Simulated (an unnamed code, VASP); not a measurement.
# Cross-check of FeBiO3 between VASP and the unnamed code

Aim: how closely do two programs agree when they are given the same cell, functional and k mesh? The cell comes out of the VASP series on this material, whose earlier steps may have relaxed, scaled or displaced it; both programs get it as it stands.

Program: the unnamed code. Level of theory: plane waves, with VASP 6.6.1 beside it; zone-centre phonons at LDA, DFT+U. Results are calculated unless marked as measured.

## (1) Starting point

Symmetry: R3c, No. 161, trigonal system. Conventional cell: a = 5.501 Å, b = 5.501 Å, c = 13.543 Å, α = 90.00°, β = 90.00°, γ = 120.00°. Nearest to Fe lie 6 O at 1.94 to 2.06 Å. Nearest to Bi lie 6 O at 2.32 to 2.41 Å. Nearest to O lie 2 Fe at 1.94 to 2.06 Å and 2 Bi at 2.32 to 2.41 Å. Farther neighbours and most contacts between anions are not listed.

## (2) the unnamed code: zone-centre phonons, LDA, DFT+U

The unnamed code runs on its default PAW (the set named soft_2) files.

Second derivatives magnify differences that forces hide, and they need a tight electronic threshold.

File input.yaml:

```yaml
crystal:
  lattice:
    - [2.7504224787, 1.5879571585, 4.5143035215]
    - [-2.7504224787, 1.5879571585, 4.5143035215]
    - [0.0, -3.1759143169, 4.5143035215]
  atoms:
    - { symbol: Fe, position: [0.2217903325, 0.2217903325, 0.2217903325], spin: 4.35 }
    - { symbol: Fe, position: [0.7217903325, 0.7217903325, 0.7217903325], spin: 4.35 }
    - { symbol: Bi, position: [0.9953359367, 0.9953359367, 0.9953359367], spin: 0.019 }
    - { symbol: Bi, position: [0.4953359367, 0.4953359367, 0.4953359367], spin: 0.019 }
    - { symbol: O, position: [0.3919363528, 0.5364934823, 0.9385438958], spin: 0.186 }
    - { symbol: O, position: [0.9385438958, 0.3919363528, 0.5364934823], spin: 0.186 }
    - { symbol: O, position: [0.5364934823, 0.9385438958, 0.3919363528], spin: 0.186 }
    - { symbol: O, position: [0.4385438958, 0.0364934823, 0.8919363528], spin: 0.186 }
    - { symbol: O, position: [0.0364934823, 0.8919363528, 0.4385438958], spin: 0.186 }
    - { symbol: O, position: [0.8919363528, 0.4385438958, 0.0364934823], spin: 0.186 }
hamiltonian:
  xc: lda
  pseudopotentials: { kind: paw }
  hubbard: { sites: [{ species: Fe, l: d, u_eff: 5.0 }] }
magnetization:
  spin_polarized: true
kpoints:
  mp_grid: { grid: [6, 6, 6] }
scf:
  occupations: { method: gaussian, width: 0.05 }
phonons:
  method: dfpt
  qpoints: [[0, 0, 0]]
```

Started as:

```console
$ dft run input.yaml --threads 4 --pin off --max-ram 9216MiB --backend cpu --events-out ev --progress --plain --runs-dir out
```

Numbers of over 12 decimals in the logs are rounded to 6 here.

Log:

```text
Warning: where an SCF of this run starts from atoms to list the orders of its open shells, Fe (sites 0, 1, from 0) starts with 4.00 μB on its 3d shell, in the place of the 4.35 μB that the deck gives it: its open shells can hold no more by Hund's first rule. To start from spheres of the given moment, type scf.initial_density.shell_occupations: []
Fe: projections on atomic orbitals take those of the free atom [Ne] 3s2 3p6 3d6 4s2, of charge +0.00 (hamiltonian.pseudopotentials.projection_atoms); the dataset's partial waves leave at most 1.1e-6 of an orbital's norm unspanned inside its sphere
Bi: projections on atomic orbitals take those of the free atom [Xe 4f14] 5d10 6s2 6p3, of charge +0.00 (hamiltonian.pseudopotentials.projection_atoms); the dataset's partial waves leave at most 4.7e-5 of an orbital's norm unspanned inside its sphere
O: projections on atomic orbitals take those of the free atom [He] 2s2 2p4, of charge +0.00 (hamiltonian.pseudopotentials.projection_atoms); the dataset's partial waves leave at most 1.9e-8 of an orbital's norm unspanned inside its sphere
Engine: dft, aarch64-unknown-linux-gnu
Pseudopotentials: kind: paw
Pseudopotential: Fe, paw, valence charge 16, recommended cutoff 420 eV (normal), Fe.paw
Pseudopotential: Bi, paw, valence charge 15, recommended cutoff 420 eV (normal), Bi.paw
Pseudopotential: O, paw, valence charge 6, recommended cutoff 420 eV (normal), O.paw
Functional definition: SPW92
  exchange = slater_x
  correlation = pw_c
Crystal: 10 atoms, lattice volume = 118.299 Å³
Basis set: ecut = 420 eV, 2277 PW (Γ), exchange–correlation on 80×80×80 points (8 copies of the dense FFT grid, shifted against one another)
Bands: 65, of which v1, the nominal top of the filled ones, is band 49 counted from 1 (48 counted from 0)
Symmetry: 6 space group operations
Space group: R3c (ITA 161), of the structure as read, at distance tolerance 4.9e-5 Å
Magnetic group: BNS 161.69 (UNI 1299), of the structure as read, at distance tolerance 4.9e-5 Å
k-points: 32 of 216 (time reversal used)
Non-local potential: Fe, projectors of the file, l = 0: 3, l = 1: 2, l = 2: 3, l = 3: 1
Non-local potential: Bi, projectors of the file, l = 0: 2, l = 1: 2, l = 2: 2, l = 3: 2
Non-local potential: O, projectors of the file, l = 0: 2, l = 1: 2, l = 2: 1
PAW form: soft (Blöchl's): semilocal exchange-correlation on the pseudo side does not see the compensation charge
PAW frozen core: Fe, regenerated for the run's functional, and the local potential with it (the file was generated under x = pbe(κ = 0.804, μ = 0.219515), c = pbe(β = 0.066725))
PAW frozen core: Bi, regenerated for the run's functional, and the local potential with it (the file was generated under x = pbe(κ = 0.804, μ = 0.219515), c = pbe(β = 0.066725))
PAW frozen core: O, regenerated for the run's functional, and the local potential with it (the file was generated under x = pbe(κ = 0.804, μ = 0.219515), c = pbe(β = 0.066725))
PAW one-centre angular grid: Fe, 590 points (default); XC on 64 Gauss nodes
PAW one-centre angular grid: Bi, 590 points (default); XC on 64 Gauss nodes
PAW one-centre angular grid: O, 110 points (default); XC on 64 Gauss nodes
Initial density: superposition of atomic densities (chi_scale 0.1, normalization cell, long waves kept (reshape's long-wave potential 0.00 eV rms))
Starting moments: Σ|m| = 9.854 μB on 10 of 10 sites
Initial wavefunctions: pseudopotential atomic-orbital guess
Functional: x = slater, c = lda
SCF 1 converged in 14 iterations: F = -36335.395443 eV  dr2 = 2.60e-8
  greatest PAW one-centre occupation: 1.004 electrons in one spin orbital (limit 2), on the Fe atom at site 0 (counted from 0), in its partial waves of l = 1
k-points: 112 of 216 (irreducible under 1 space group operation, time reversal used)
Initial density: read from a saved state, or passed on in memory by an earlier SCF of this step, an earlier step, the calling program or the single point that the run made first
Stability of the state it starts from, as read at its close in the collinear treatment: not read negative (Ritz values of 1 − χ₀K, real part plus size of imaginary part, from 0.79 to 1.0, by its mixing steps under the symmetry group of the SCF that read it); its run was given moments
Starting moments: Σ|m| = 9.854 μB on 10 of 10 sites; this step starts from the density that it was given
iter 1 solved again at ethr=2.99e-8 eV; its pass at ethr=3.10e-3 eV (dr2=2.93e-5 eV) is discarded
SCF iter   1: F=—  HF=-36335.395444 eV  |F-HF|=—  |Δ(HF+E_count)|=         —  Δρ=3.53e-6 (↑1.39e-6 ↓3.53e-6)  dr2=2.06e-8  dr2_m=1.93e-9  M=10.000 μB ∫|m|=10.003 μB  β_m=0.30  ethr=2.99e-8  ⟨swp⟩=4.0  Hψ=105879  notcnv=0
preconditioner: auto → Resta (q_TF=auto, 2.644 Å⁻¹)  ε∞=4.5  [insulator: Δε(μ)=1.085 eV  Ē_g=16.558 eV  σ=0.050 eV  W_gap=1.00  n_scr=26 (ndim 8)  ℏωp=30.9 eV  f_vac=0.000  D(μ)=0.00/eV (n_scr^D=0)  ε∞_Penn≈4.5]
spin=Collinear: Resta preconditioning applied to the charge; magnetization (m = ρ↑ − ρ↓) channel mixes plain (no charge-response kernel on spin).
SCF iter   2: F=—  HF=-36335.395443 eV  |F-HF|=—  |Δ(HF+E_count)|=   1.32e-6  Δρ=1.83e-6 (↑6.33e-7 ↓1.83e-6)  dr2=4.70e-9  dr2_m=7.12e-10  M=10.000 μB ∫|m|=10.003 μB  β_m=0.49  ethr=2.10e-11  ⟨swp⟩=3.0  Hψ=27470  notcnv=0
SCF iter   3: F=—  HF=-36335.395443 eV  |F-HF|=—  |Δ(HF+E_count)|=  9.46e-11  Δρ=6.27e-7 (↑3.67e-7 ↓6.27e-7)  dr2=8.94e-10  dr2_m=4.08e-11  M=10.000 μB ∫|m|=10.003 μB  β_m=0.54  ethr=4.80e-12  ⟨swp⟩=2.3  Hψ=20116  notcnv=0
SCF iter   4: F=—  HF=-36335.395443 eV  |F-HF|=—  |Δ(HF+E_count)|=  1.02e-10  Δρ=1.40e-7 (↑9.84e-8 ↓1.40e-7)  dr2=4.72e-11  dr2_m=4.77e-12  M=10.000 μB ∫|m|=10.003 μB  β_m=0.57  ethr=1.00e-12  ⟨swp⟩=2.2  Hψ=23053  notcnv=0
SCF iter   5: F=—  HF=-36335.395443 eV  |F-HF|=—  |Δ(HF+E_count)|=  7.28e-12  Δρ=1.21e-7 (↑5.40e-8 ↓1.21e-7)  dr2=1.46e-11  dr2_m=4.62e-12  M=10.000 μB ∫|m|=10.003 μB  β_m=0.79  ethr=1.00e-12  ⟨swp⟩=6.4  Hψ=59399  notcnv=0
SCF iter   6: F=-36335.395443 eV  HF=-36335.395443 eV  |F-HF|=0.00e0  |Δ(HF+E_count)|=  7.28e-12  Δρ=1.50e-8 (↑1.47e-8 ↓1.50e-8)  dr2=4.96e-13  dr2_m=5.13e-14  M=10.000 μB ∫|m|=10.003 μB  ethr=1.00e-12  ⟨swp⟩=4.8  Hψ=50282  notcnv=0
SCF 2 converged in 6 iterations: F = -36335.395443 eV  dr2 = 4.96e-13
  greatest PAW one-centre occupation: 1.004 electrons in one spin orbital (limit 2), on the Fe atom at site 1 (counted from 0), in its partial waves of l = 1
NSCF: frozen V_eff on 32 k-points
WARN: eigensolver did not converge (σ=↑ k=12): 1 band(s) unlocked after 20 sweeps at ethr=3.44e-12 eV (storage-precision floor; scheduled 1.00e-12 eV) (lowest unlocked band 64, counted from 0; max residual 5.99e-6 eV among the unlocked bands, 5.99e-6 eV over every band; other slots of this pass that fall short are told together in one closing line; warning suppressed until the next SCF loop or pass starts)
NSCF: frozen V_eff on 32 k-points
DFPT response loops at q = (0, 0, 0) (fractional): preconditioner auto → Resta (q_TF=auto, 2.644 Å⁻¹)  ε∞=5.6 (no band partly filled); β = 1.00, the filter's whole step (`scf.mixing.beta` (0.30) is not read by the response loops at its default; to damp them type it under 1.00, their step now; it binds the ground state too); Anderson in place of MSR1
SCF converged after 6 iterations
Magnetization: 10.0000 μB (54.0000 up, 44.0000 down)
Absolute magnetization: 10.0029 μB (∫|ρ↑−ρ↓|, with the PAW one-centre terms)
Spin contamination: 0.0090 ħ² per cell (⟨S²⟩ above its minimum at these occupations)
Per-site moments (μB) at R_I (Å): [(3.879204, 0.801306), (3.879204, 0.801306), (0.010226, 0.957240), (0.010226, 0.957240), (0.204167, 0.801306), (0.204167, 0.801306), (0.204167, 0.801306), (0.204167, 0.801306), (0.204167, 0.801306), (0.204167, 0.801306)]
Free energy (F): -36335.395443 eV
Harris-Foulkes:  -36335.395443 eV  (|F-HF|=0.00e0)
Internal energy: -36335.395443 eV  (E = F + TS)
E sigma→0 (E₀):  -36335.395443 eV
Fermi energy:    12.834025 eV
--- Per-component energies (eV) ---
  E_band       = -715.506625
  E_kinetic    = 2323.535291
  E_local      = -9652.995339  (includes V_loc(G=0)·N_el)
  E_nonlocal   = 1894.779982
  E_hartree    = 3639.387595
  E_xc         = -968.245082
  E_vxc        = -1148.873071  (∫ρ·V_xc dr)
  E_hubbard    = 3.421347  (on-site DFT+U / exact-exchange correction)
  E_vhub       = -22.215384  (the Hubbard potential's part of the band-sum identity)
  E_paw        = -24197.025846  (= ΣΔE_a)
  E_vpaw       = -1388.528821  (= ΣTr[D̂ρ^β])
  E_aug_tail   = 0.015529  (compensation charges beyond the density's cutoff)
  E_ewald      = -9379.643751
  E_core_change = 1.374831  (= ΣΔE_core)
  E_smearing   = -0.000000  (= −TS)
  E_closure    = 0.000000  (closes the sum)
  Σ components = -36335.395443   (vs F -36335.395443, Δ=0.00e0)
--- Band table (eV; the first three rows and the last of 224) ---
  k-point 0 ↑: bands = [... 45 lower, 9.9996, 9.9996, 10.0189, 10.4675, 10.4675, 10.6039, 10.8233, 12.2917, ... 12 higher]
  k-point 1 ↑: bands = [... 45 lower, 9.7652, 9.9558, 10.1634, 10.2844, 10.5596, 10.8711, 11.0218, 12.0936, ... 12 higher]
  k-point 2 ↑: bands = [... 45 lower, 9.6290, 9.8549, 10.0515, 10.4626, 10.8109, 10.9970, 11.0697, 11.6888, ... 12 higher]
  k-point 111 ↓: bands = [... 45 lower, 13.7345, 13.8499, 13.8499, 13.8499, 13.8499, 15.1080, 15.1080, 15.1080, ... 12 higher]
Occupation matrices written to <dir>
--- Phonons (Γ-DFPT): 7 representative perturbations + reference (Σ response iterations 47) ---
  ASR residual: 1.403e-5 → 0.000e0 eV/Å²; symmetrization residual: 7.706e-6 eV/Å²
  ASR residual per site (eV/Å²): 1.13e-5 1.13e-5 9.41e-6 9.41e-6 1.40e-5 1.40e-5 1.15e-5 1.15e-5 1.40e-5 1.40e-5
  Γ frequencies (cm⁻¹): 0.00 0.00 0.00 88.44 88.44 112.71 142.13 142.13 160.32 228.94 228.94 245.36 258.78 258.78 293.06 295.86 295.86 296.93 307.30 307.30 312.05 363.07 363.07 439.30 465.63 465.63 534.65 536.32 536.32 698.19
  non-analytic LO–TO correction: not included (Born effective charges unavailable; polar crystals: no LO–TO splitting at Γ)
--- Phonons (arbitrary-q DFPT): 1 explicit q-point ---
  q = [0, 0, 0] (of the zone-centre solve; hermiticity 9.87e-7, symmetrization 7.95e-11): -0.00 -0.00 -0.00 88.44 88.44 112.71 142.13 142.13 160.32 228.94 228.94 245.36 258.78 258.78 293.06 295.86 295.86 296.93 307.30 307.30 312.05 363.07 363.07 439.30 465.63 465.63 534.65 536.32 536.32 698.19
  sum rule: each row above includes the acoustic sum rule's correction from the zone centre's row sums; it moved no ω² by more than (0.51 cm⁻¹)²
```

Wall time 9.9 min (4 threads of Arm Neoverse V2, shared host); peak memory 5 GiB.

In the SCF lines HF is the Harris–Foulkes energy and dr2 the Hartree energy of the density residual, in eV; the loop may stop once dr2 is under the threshold and the program's other checks hold. Hψ counts applications of the Hamiltonian.

[end of part 1 of 3]

[Lines on the potential files, build, host, timing and source positions are cut from VASP's logs without a mark.]

[Logs are printed without paths, hosts, clocks, repeated set-up lines and the standing remarks that a program may print on its own settings, such as how far it seeks lower states.]

[Hosts, paths, dates, database ids (printed as entryN), source tags and the programs' standing remarks are cut or masked in the printed files.]
